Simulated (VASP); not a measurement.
# P, relaxation of the atoms: which settings are enough?

P, sheet, 4 atoms in the cell. PBE; PAW potentials P (PBE set). VASP 6.6.1.

Wanted: energy within 0.5 meV/atom; shortest distances from each atom, periodic images included within 0.002 Å.

What the run is for: geometry; Accuracy asked: tight.

POSCAR:
```
P
1.0
    4.5436355900      0.0000000000      0.0000000000
    0.0000000000     -3.2954862482      0.0000000000
    0.0000000000      0.0000000000    -18.0954456430
P
4
Direct
   -0.0083850000     -0.0037850000      0.4429050000
    0.1736300000      0.0116790000      0.5574870000
    0.6704870000      0.4886490000      0.4417870000
    0.4979230000      0.4947280000      0.5585740000
```

The series start from Plane-wave cutoff (eV): 330; k-point mesh: 3 × 4 × 1; Ionic threshold (EDIFFG): -0.01; Electronic threshold (eV): 1e-6; Precision mode (PREC): Accurate; Relaxation algorithm: IBRION=2. Each series keeps the choices made before it, and each single choice may use up half of a tolerance.

## Plane-wave cutoff (eV)

| Plane-wave cutoff (eV) | Energy less reference (meV/atom) | Shortest distances from each atom, periodic images included, largest deviation (Å) | SCF iterations | Time (s) |
|---|---|---|---|---|
| 230 | 24.33 | 0.0056 | 61 | 17 |
| 260 | 11.50 | 0.0027 | 59 | 18 |
| 290 | 5.55 | 0.0014 | 58 | 25 |
| 330 | 1.70 | 0.0007 | 58 | 27 |
| 410 | 0.10 | 0.0002 | 58 | 46 |
| 510 (reference) | 0.00 | 0.0000 | 58 | 55 |

Chosen: 410, the loosest value from which every tighter one stays within half of the tolerance.

## k-point mesh

| k-point mesh | Energy less reference (meV/atom) | Shortest distances from each atom, periodic images included, largest deviation (Å) | SCF iterations | Time (s) |
|---|---|---|---|---|
| 2 × 2 × 1 | 268.97 | 0.0476 | 70 | 38 |
| 2 × 3 × 1 | 64.48 | 0.0313 | 59 | 35 |
| 3 × 4 × 1 | 32.30 | 0.0077 | 58 | 46 |
| 4 × 6 × 1 | 2.93 | 0.0017 | 61 | 73 |
| 5 × 7 × 1 (reference) | 0.00 | 0.0000 | 62 | 94 |

Chosen: 5 × 7 × 1; the next looser run is off by more than half of the tolerance, so convergence isn't shown beyond this value.

## Ionic threshold (EDIFFG)

| Ionic threshold (EDIFFG) | Energy less reference (meV/atom) | Shortest distances from each atom, periodic images included, largest deviation (Å) | SCF iterations | Time (s) |
|---|---|---|---|---|
| -0.1 | 0.35 | 0.0051 | 41 | 60 |
| -0.05 | 0.09 | 0.0041 | 50 | 74 |
| -0.02 | 0.01 | 0.0009 | 58 | 94 |
| -0.01 | 0.00 | 0.0008 | 62 | 94 |
| -0.005 | 0.00 | 0.0000 | 74 | 119 |
| -0.002 (reference) | 0.00 | 0.0000 | 74 | 117 |

Chosen: -0.02.

## Electronic threshold (eV)

| Electronic threshold (eV) | Energy less reference (meV/atom) | Shortest distances from each atom, periodic images included, largest deviation (Å) | SCF iterations | Time (s) |
|---|---|---|---|---|
| 0.0001 | 0.00 | 0.0001 | 42 | 62 |
| 1e-5 | 0.00 | 0.0001 | 52 | 75 |
| 1e-6 | 0.00 | 0.0000 | 58 | 94 |
| 1e-7 (reference) | 0.00 | 0.0000 | 73 | 104 |

Chosen: 0.0001.

## Precision mode (PREC)

| Precision mode (PREC) | Energy less reference (meV/atom) | Shortest distances from each atom, periodic images included, largest deviation (Å) | SCF iterations | Time (s) |
|---|---|---|---|---|
| Normal | 0.03 | 0.0000 | 42 | 26 |
| Accurate (reference) | 0.00 | 0.0000 | 42 | 62 |

Chosen: Normal.

## Relaxation algorithm

| Relaxation algorithm | Energy less reference (meV/atom) | Shortest distances from each atom, periodic images included, largest deviation (Å) | SCF iterations | Time (s) |
|---|---|---|---|---|
| IBRION=2 | 0.00 | 0.0000 | 42 | 26 |
| IBRION=2 POTIM=0.2 | 0.00 | 0.0007 | 46 | 30 |
| IBRION=2 POTIM=0.8 | 0.00 | 0.0005 | 43 | 27 |
| IBRION=1 | 0.03 | 0.0015 | 30 | 20 |
| IBRION=1 POTIM=0.2 | 0.01 | 0.0020 | 42 | 27 |
| IBRION=1 POTIM=0.3 NFREE=9 | 0.00 | 0.0005 | 34 | 22 |
| IBRION=3 POTIM=0.2 SMASS=0.4 | 0.00 | 0.0015 | 74 | 48 |
| IBRION=3 POTIM=0.3 | 0.00 | 0.0010 | 47 | 31 |

Chosen: IBRION=2; no other choice that stays within half of the tolerance saves 30 % of the time.

## All choices together

| Input | Energy less reference (meV/atom) | Shortest distances from each atom, periodic images included, largest deviation (Å) | Time (s) |
|---|---|---|---|
| the program's defaults (naive) | 48.94 | 0.0057 | 5.5 |
| chosen settings | 0.12 | 0.0011 | 26 |
| reference settings throughout | 0.00 | 0.0000 | 177 |

The chosen settings stay within the tolerance of the reference run, but the reference itself isn't shown to be converged in: k-point mesh.

## The input

INCAR:
```
SYSTEM = P
  GGA = PE
  LDIPOL = .TRUE.
  IDIPOL = 3
  DIPOL = 0.5 0.5 0.500
  ISMEAR = 0
  SIGMA = 0.03
  LWAVE = .FALSE.
  LCHARG = .FALSE.
  ISIF = 0
  NSW = 120
  PREC = Normal
  LASPH = .TRUE.
  LREAL = .FALSE.
  ALGO = Normal
  EDIFF = 1E-4
  NELM = 120
  GGA_COMPAT = .FALSE.
  IBRION = 2
  EDIFFG = -0.02
  NELMIN = 4
  ENCUT = 410
  EFERMI = MIDGAP
  NELMDL = -8
```

KPOINTS:
```
Automatic mesh
0
Gamma
  5 7 1
  0 0 0
```

Commands:
```
cat potpaw_PBE.64/P/POTCAR > POTCAR
mpirun -np 1 vasp_std > vasp.out
```

The chosen input took VASP 6.6.1 26 s on 1 core (Intel Xeon 6975P-C (Granite Rapids)), a shared host.

## An input that fails: force threshold below the noise of the forces

It ends without the result that was asked for.

Changes against the starting input:
```
- NSW = 120
- PREC = Accurate
- EDIFF = 1e-06
- NELM = 120
- EDIFFG = -0.01
- NELMIN = 4
+ NSW = 30
+ PREC = Low
+ EDIFF = 0.001
+ NELM = 77
+ EDIFFG = -0.0001
```
